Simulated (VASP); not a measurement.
**LiTi: structure and properties in VASP**

Aim: relax LiTi, then compute properties on the relaxed cell. The steps: rough relaxation of the start cell, full relaxation (SCAN), second relaxation, density, ELF and potential (SCAN) and bands along the symmetry lines (SCAN). The cell is invented: other elements were put on sites of a known structure type. It may not be a known or stable phase.

Calculated with VASP 6.6.1; SCAN; plane waves and PAW (Li_sv, Ti_sv); invented cell.

The database entry behind the starting cell differs from later determinations by our own check (about 0.2 % short), so it need not match the best structure at ambient conditions.

## (1) The structure

Before any relaxation, the start is as follows. Symmetry: P6_3/mmc, No. 194, hexagonal system. Conventional cell: a = 3.380 Å, b = 3.380 Å, c = 4.488 Å, α = 90.00°, β = 90.00°, γ = 120.00°. Li has 2 Li at 2.24 Å and 6 Ti at 2.25 Å nearest. Nearest to Ti lie 6 Li at 2.25 Å. Farther neighbours are not listed.

Coordinates:

```xyz
4
Lattice="3.3802 0.0000 0.0000 -1.6901 2.9274 0.0000 0.0000 0.0000 4.4878" Properties=species:S:1:pos:R:3 pbc="T T T"
Li    0.0000    0.0000    0.0000
Li    0.0000    0.0000    2.2439
Ti    0.0000    1.9516    1.1220
Ti    1.6901    0.9758    3.3659
```

## (2) Rough relaxation of the start cell

The start is only an estimate, so a cheap relaxation brings it near a minimum before any careful run. SCAN adds the kinetic-energy density; it is numerically more delicate than r2SCAN.

INCAR reads:

```
SYSTEM = LiTi
PREC = Normal
ENCUT = 650
EDIFF = 1E-05
NELM = 60
ISMEAR = 1
SIGMA = 0.2
LREAL = .FALSE.
ALGO = Normal
METAGGA = SCAN
LASPH = .TRUE.
NBANDS = 21
LORBIT = 11
LWAVE = .FALSE.
LCHARG = .FALSE.
KPAR = 2
IBRION = 2
NSW = 40
ISIF = 3
EDIFFG = -0.04
```

POSCAR reads:

```
LiTi
1.0
    3.3802237300      0.0000000000      0.0000000000
   -1.6901118600      2.9273596200      0.0000000000
    0.0000000000      0.0000000000      4.4878212200
Li Ti
2 2
Direct
    0.0000000000      0.0000000000      0.0000000000
    0.0000000000      0.0000000000      0.5000000000
    0.3333333300      0.6666666700      0.2500000000
    0.6666666700      0.3333333300      0.7500000000
```

KPOINTS reads:

```
Automatic mesh
0
Gamma
6 6 4
0 0 0
```

PAW data sets: Li_sv and Ti_sv (PBE family, release 64).

On the command line:

```sh
$ mpirun -np 2 vasp_std
```

Log:

```text
[banner, memory and clock lines left out]
running    2 mpi-ranks, on    1 nodes
 distrk:  each k-point on    1 cores,    2 groups
 distr:  one band on    1 cores,    1 groups

 POSCAR found type information on POSCAR LiTi
 POSCAR found :  2 types and       4 ions
|                                                                             |
|               ----> ADVICE to this user running VASP <----                  |
|                                                                             |
|     You enforced a specific xc type in the INCAR file but a different       |
|     [... a line on the potential file left out ...]
|     I HOPE YOU KNOW WHAT YOU ARE DOING!                                     |
|                                                                             |

 LDA part: xc-table for (None), standard interpolation
 POSCAR, INCAR and KPOINTS ok, starting setup
 FFT: planning ... GRIDC
 FFT: planning ... GRID_SOFT
 FFT: planning ... GRID
 WAVECAR not read
 entering main loop
       N       E                     dE             d eps       ncg     rms          rms(c)
DAV:   1     0.347937556553E+03    0.34794E+03   -0.17259E+04   882   0.206E+03
DAV:   2     0.900460946453E+01   -0.33893E+03   -0.33183E+03   892   0.553E+02
DAV:   3    -0.352589386259E+02   -0.44264E+02   -0.41806E+02  1701   0.148E+02
DAV:   4    -0.396708863801E+02   -0.44119E+01   -0.41898E+01  1219   0.470E+01
DAV:   5    -0.399481378385E+02   -0.27725E+00   -0.27693E+00  1359   0.108E+01    0.169E+01
DAV:   6    -0.301441543287E+02    0.98040E+01   -0.32448E+01  1116   0.543E+01    0.390E+00
DAV:   7    -0.295315175194E+02    0.61264E+00   -0.36613E+00  1555   0.124E+01    0.269E+00
DAV:   8    -0.295319447544E+02   -0.42723E-03   -0.42868E-01  1163   0.491E+00    0.139E+00
DAV:   9    -0.296567522827E+02   -0.12481E+00   -0.84227E-01  1271   0.568E+00    0.127E+00
DAV:  10    -0.296512730874E+02    0.54792E-02   -0.39673E-01  1615   0.358E+00    0.334E-01
DAV:  11    -0.296240544090E+02    0.27219E-01   -0.93236E-02  1238   0.262E+00    0.279E-01
DAV:  12    -0.296472615356E+02   -0.23207E-01   -0.30730E-01  1228   0.245E+00    0.862E-01
DAV:  13    -0.296598270706E+02   -0.12566E-01   -0.70199E-01  1074   0.302E+00    0.824E-01
DAV:  14    -0.297030607089E+02   -0.43234E-01   -0.12397E+00  1285   0.341E+00    0.145E+00
DAV:  15    -0.296787918969E+02    0.24269E-01   -0.94409E-01  1201   0.301E+00    0.448E-01
DAV:  16    -0.296299808981E+02    0.48811E-01   -0.20119E-01  1511   0.221E+00    0.372E-01
DAV:  17    -0.296285103763E+02    0.14705E-02   -0.12855E-01  1317   0.130E+00    0.319E-01
DAV:  18    -0.296236442959E+02    0.48661E-02   -0.29094E-02  1536   0.688E-01    0.281E-02
DAV:  19    -0.296214858888E+02    0.21584E-02   -0.19919E-03  1299   0.376E-01    0.491E-02
DAV:  20    -0.296214159990E+02    0.69890E-04   -0.22122E-04  1369   0.883E-02    0.594E-02
DAV:  21    -0.296213057660E+02    0.11023E-03   -0.10072E-03   960   0.155E-01    0.113E-02
DAV:  22    -0.296214436396E+02   -0.13787E-03   -0.12106E-03  1006   0.165E-01    0.695E-02
DAV:  23    -0.296214765634E+02   -0.32924E-04   -0.46923E-05   854   0.560E-02    0.672E-02
DAV:  24    -0.296213288364E+02    0.14773E-03   -0.92916E-04   950   0.143E-01    0.151E-02
DAV:  25    -0.296213075037E+02    0.21333E-04   -0.59520E-05   849   0.543E-02    0.202E-02
DAV:  26    -0.296213063327E+02    0.11709E-05   -0.51331E-06   517   0.190E-02
   1 F= -.29621306E+02 E0= -.29617893E+02  d E =-.296213E+02
 curvature:   0.00 expect dE= 0.000E+00 dE for cont linesearch  0.000E+00
 trial: gam= 0.00000 g(F)=  0.274E-42 g(S)=  0.627E+01 ort = 0.000E+00 (trialstep = 0.100E+01)
 search vector abs. value=  0.627E+01
 bond charge predicted
       N       E                     dE             d eps       ncg     rms          rms(c)
DAV:   1    -0.104712617254E+03   -0.75091E+02   -0.17603E+03  1067   0.551E+02    0.661E+01
DAV:   2    -0.353827645562E+02    0.69330E+02   -0.55625E+02  1233   0.201E+02    0.242E+01
DAV:   3    -0.320112000653E+02    0.33716E+01   -0.76926E+01  1436   0.565E+01    0.133E+01
DAV:   4    -0.316703769044E+02    0.34082E+00   -0.10583E+01  1503   0.172E+01    0.636E+00
DAV:   5    -0.320881190453E+02   -0.41774E+00   -0.14350E+00  1317   0.645E+00    0.321E+00
DAV:   6    -0.323686970579E+02   -0.28058E+00   -0.70631E-01  1262   0.403E+00    0.143E+00
DAV:   7    -0.323800253776E+02   -0.11328E-01   -0.37479E-02  1282   0.143E+00    0.108E+00
DAV:   8    -0.324178278007E+02   -0.37802E-01   -0.79954E-02  1320   0.175E+00    0.358E-01
DAV:   9    -0.324252627241E+02   -0.74349E-02   -0.13795E-02  1456   0.787E-01    0.184E-01
DAV:  10    -0.324286463392E+02   -0.33836E-02   -0.75033E-03  1253   0.517E-01    0.195E-01
DAV:  11    -0.324290952957E+02   -0.44896E-03   -0.31555E-03  1283   0.470E-01    0.598E-02
DAV:  12    -0.324291479206E+02   -0.52625E-04   -0.73552E-04  1305   0.219E-01    0.207E-02
DAV:  13    -0.324290779832E+02    0.69937E-04   -0.13418E-04  1161   0.106E-01    0.255E-02
DAV:  14    -0.324290760372E+02    0.19460E-05   -0.33233E-05   910   0.530E-02
   2 F= -.32429076E+02 E0= -.32423247E+02  d E =-.280777E+01
[... from here on, the cycles between the ionic steps are left out ...]
   3 F= -.32429199E+02 E0= -.32423419E+02  d E =-.280789E+01
   4 F= -.32590006E+02 E0= -.32584502E+02  d E =-.160806E+00
   5 F= -.33108106E+02 E0= -.33112804E+02  d E =-.678906E+00
   6 F= -.33127403E+02 E0= -.33127914E+02  d E =-.698204E+00
   7 F= -.33350106E+02 E0= -.33350585E+02  d E =-.920907E+00
   8 F= -.33473287E+02 E0= -.33473263E+02  d E =-.104409E+01
   9 F= -.33465722E+02 E0= -.33466850E+02  d E =-.103652E+01
  10 F= -.33469911E+02 E0= -.33470154E+02  d E =-.418906E-02
  11 F= -.33546173E+02 E0= -.33546774E+02  d E =-.804512E-01
  12 F= -.33546653E+02 E0= -.33547258E+02  d E =-.809312E-01
  13 F= -.33546875E+02 E0= -.33547481E+02  d E =-.811529E-01
  14 F= -.33544231E+02 E0= -.33544631E+02  d E =0.264400E-02
 trial-energy change:    0.002644  1 .order    0.000327   -0.002424    0.003078
 step:   0.9106(harm=  0.9106)  dis= 0.00000  next Energy=   -33.547409 (dE=-0.534E-03)
 bond charge predicted
       N       E                     dE             d eps       ncg     rms          rms(c)
DAV:   1    -0.335583264518E+02   -0.14097E-01   -0.35136E-01  1115   0.750E+00    0.860E-01
DAV:   2    -0.335481888139E+02    0.10138E-01   -0.10991E-01  1023   0.300E+00    0.325E-01
DAV:   3    -0.335458558235E+02    0.23330E-02   -0.93530E-03  1162   0.658E-01    0.138E-01
DAV:   4    -0.335455808660E+02    0.27496E-03   -0.25808E-03  1371   0.303E-01    0.643E-02
DAV:   5    -0.335459515531E+02   -0.37069E-03   -0.12764E-04  1104   0.946E-02    0.343E-02
DAV:   6    -0.335464406977E+02   -0.48914E-03   -0.13799E-04  1369   0.875E-02    0.101E-02
DAV:   7    -0.335464214876E+02    0.19210E-04   -0.20355E-05   683   0.376E-02    0.567E-03
DAV:   8    -0.335464700262E+02   -0.48539E-04   -0.33031E-06   456   0.180E-02    0.198E-03
DAV:   9    -0.335464696377E+02    0.38845E-06   -0.79593E-07   456   0.767E-03
  15 F= -.33546470E+02 E0= -.33546982E+02  d E =0.405069E-03
 curvature:  -0.46 expect dE=-0.182E-04 dE for cont linesearch -0.274E-08
 trial: gam= 0.03639 g(F)=  0.935E-42 g(S)=  0.400E-04 ort =-0.266E-05 (trialstep = 0.184E+01)
 search vector abs. value=  0.414E-04
 reached required accuracy - stopping structural energy minimisation
```

Elapsed: 16 min, on 2 MPI ranks of AMD EPYC 7R43, shared host; peak memory 0.26 GiB.

The logs omit lines about the potential files and the build; timing stands in the text.

Parts of OUTCAR (step 2):

```text
ion  position               nearest neighbor table
   1  0.000  0.000  0.000-   2 2.24   2 2.24   4 2.25   3 2.25   3 2.25   4 2.25   4 2.25   3 2.25

  LATTYP: Found a hexagonal cell.
 ALAT       =     3.3802237300
 C/A-ratio  =     1.3276698759

 Subroutine GETGRP returns: Found 24 space group operations
 (whereof 12 operations were pure point group operations)

The static configuration has the point symmetry D_3d.
 The point group associated with its full space group is D_6h.

 Found     21 irreducible k-points:

   k-points           NKPTS =     21   k-points in BZ     NKDIM =     21   number of bands    NBANDS=     21

   dimension x,y,z NGX =    24 NGY =   24 NGZ =   28
   dimension x,y,z NGXF=    48 NGYF=   48 NGZF=   56

   ENCUT  =  650.0 eV  47.77 Ry    6.91 a.u.   7.03  7.03  9.33*2*pi/ulx,y,z

   NELECT =      30.0000    total number of electrons

 k-points in reciprocal lattice and weights: Automatic mesh
   0.00000000  0.00000000  0.00000000       0.007
   0.16666667 -0.00000000  0.00000000       0.042
   0.33333333  0.00000000  0.00000000       0.042
   0.50000000 -0.00000000  0.00000000       0.021
   0.16666667  0.16666667  0.00000000       0.042
   0.33333333  0.16666667  0.00000000       0.083
   0.33333333  0.33333333  0.00000000       0.014
   0.00000000  0.00000000  0.25000000       0.014
   0.16666667 -0.00000000  0.25000000       0.083
[...]
0.33333333  0.16666667  0.50000000       0.083
   0.33333333  0.33333333  0.50000000       0.014

 average (electrostatic) potential at core
       1 -63.8942       2 -63.8942       3 -80.1848       4 -80.1848

 E-fermi :   5.5598

 k-point     1 :       0.0000    0.0000    0.0000
  band No.  band energies     occupation
    ...
     10     -28.8753      2.00000
     11       0.3060      2.00000
     12       4.2558      2.00000
     13       4.2566      2.00000
     14       4.3408      2.00000
     15       6.3101     -0.00000
     16       6.3103     -0.00000
     17       6.5407     -0.00000
     18       6.5409     -0.00000
     19       7.3332     -0.00000
    ...

 k-point     2 :       0.1667   -0.0000    0.0000
  band No.  band energies     occupation
    ...
     10     -28.8835      2.00000
     11       0.5338      2.00000
     12       4.2150      2.00000
     13       4.4165      2.00000
     14       4.4551      2.00000
     15       6.1755     -0.00012
     16       6.3551     -0.00000
     17       6.4224     -0.00000
     18       6.5119     -0.00000
     19       7.2370     -0.00000
    ...

 k-point     3 :       0.3333    0.0000    0.0000
  band No.  band energies     occupation
    ...
     10     -28.9048      2.00000
     11       1.1562      2.00000
     12       3.9070      2.00000
     13       4.4213      2.00000
     14       4.9762      2.00029
     15       6.1486     -0.00025
     16       6.2293     -0.00002
     17       6.4637     -0.00000
     18       6.4890     -0.00000
     19       6.9174     -0.00000
    ...

  Total       -0.0036235     -0.0036235     -0.0573722     -0.0000000     -0.0000000      0.0000000
  in kB       -0.0980633     -0.0980633     -1.5526550     -0.0000000     -0.0000000      0.0000000
  external PRESSURE =      -0.5829272 kB  Pullay stress =       0.0000000 kB

  energy-cutoff  :      650.00
  volume of cell :       59.20
      direct lattice vectors                 reciprocal lattice vectors
     4.433970935  0.000000002 -0.000000000     0.225531474  0.130210657  0.000000000
    -2.216985459  3.839931467  0.000000000    -0.000000000  0.260421314  0.000000000
    -0.000000000 -0.000000000  3.477126089     0.000000000  0.000000000  0.287593827

 POSITION                                       TOTAL-FORCE (eV/Angst)
 -----------------------------------------------------------------------------------
     -0.00000      0.00000      0.00000        -0.000000      0.000000      0.000000
     -0.00000     -0.00000      1.73856        -0.000000      0.000000      0.000000
     -0.00000      2.55995      0.86928        -0.000000     -0.000000     -0.000000
      2.21699      1.27998      2.60784         0.000000      0.000000      0.000000
 -----------------------------------------------------------------------------------
    total drift:                                0.000000     -0.000000     -0.000000

  FREE ENERGIE OF THE ION-ELECTRON SYSTEM (eV)
  ---------------------------------------------------
  free  energy   TOTEN  =       -33.5464696377 eV

  energy  without entropy=      -33.5480066987  energy(sigma->0) =      -33.54698199

 reached required accuracy - stopping structural energy minimisation

 total charge
# of ion       s       p       d       tot
------------------------------------------
    1        2.062   0.072   0.000   2.133
    2        2.062   0.072   0.000   2.133
    3        2.214   6.104   1.728  10.046
    4        2.214   6.104   1.728  10.046
--------------------------------------------------
tot          8.551  12.351   3.456  24.358

[... 3 further parts left out ...]
```

CONTCAR:

```
LiTi
   1.00000000000000
     4.4339709353605921    0.0000000019862009   -0.0000000000000000
    -2.2169854594015006    3.8399314673611831    0.0000000000000000
    -0.0000000000000000   -0.0000000000000000    3.4771260891494133
  Li              Ti
     2     2
Direct
     0.0000000000000000    0.0000000000000000    0.0000000000000000
     0.0000000000000000    0.0000000000000000    0.5000000000000000
     0.3333333300000021    0.6666666699999979    0.2500000000000000
     0.6666666699999979    0.3333333300000021    0.7500000000000000
```

The k-mesh is coarse for a metal. This relaxation is a rough one on cheap settings, only to bring the start near its minimum. The PAW data sets were made with PBE, which is usual practice but a small mismatch for other functionals. After so large a change of volume the plane waves of the start cell no longer fit, so the final stress carries a basis-set error. The run keeps the 24 symmetry operations of its start, so it cannot find a distortion of lower symmetry.

Relaxation path:

```
step  energy less that of the first step (eV)  largest force (eV/Å)  pressure (GPa)  volume (Å³)
   1                                   0.0000                0.0000           46.63        44.41
   2                                  -2.8078                0.0000           -0.42        68.51
   3                                  -2.8079                0.0000           -1.09        69.25
   4                                  -2.9687                0.0000           -1.19        69.02
   5                                  -3.4868                0.0000           -2.73        67.43
   6                                  -3.5061                0.0000           -3.62        59.94
   7                                  -3.7288                0.0000           -3.83        65.78
   8                                  -3.8520                0.0000           -4.79        63.12
   9                                  -3.8444                0.0000           -4.32        64.17
  10                                  -3.8486                0.0000            6.75        55.29
  11                                  -3.9249                0.0000            0.01        59.18
  12                                  -3.9253                0.0000            0.21        59.03
  13                                  -3.9256                0.0000            0.38        58.93
  14                                  -3.9229                0.0000           -0.60        59.54
  15                                  -3.9252                0.0000           -0.06        59.20
```

```
     cell as run  before  after   change
           a (Å)   3.380  4.434  +31.2 %
           b (Å)   3.380  4.434  +31.2 %
           c (Å)   4.488  3.477  -22.5 %
volume (Å³/atom)   11.10  14.80  +33.3 %
```

The relaxed structure:

```
Li Ti
1.0
     4.43397    0.00000    0.00000
    -2.21699    3.83993    0.00000
     0.00000    0.00000    3.47713
Li Ti
2 2
Direct
  0.00000 0.00000 0.00000
  0.00000 0.00000 0.50000
  0.33333 0.66667 0.25000
  0.66667 0.33333 0.75000
```

This step gave:

* electrons: 30
* bands: 21
* irreducible k-points: 21
* symmetry operations: 24
* free energy (TOTEN): -33.55 eV
* energy at zero smearing: -33.55 eV
* Fermi energy: 5.560 eV
* pressure: -0.05829 GPa
* metallic: yes
* SCF cycles over all ionic steps: 186

It ends with forces that vanish by symmetry and a pressure of -0.06 GPa.

[end of part 1 of 3]

[Lines on the potential files, build, host, timing and source positions are cut from VASP's logs without a mark.]

[Logs are printed without paths, hosts, clocks, repeated set-up lines and the standing remarks that a program may print on its own settings, such as how far it seeks lower states.]

[Hosts, paths, dates, database ids (printed as entryN), source tags and the programs' standing remarks are cut or masked in the printed files.]

[A measured line is paired with the nearest computed mode of its activity, which favours agreement.]

[In band tables of VASP the shares of atoms and orbitals are scaled to a sum of 1 inside the atoms' spheres.]
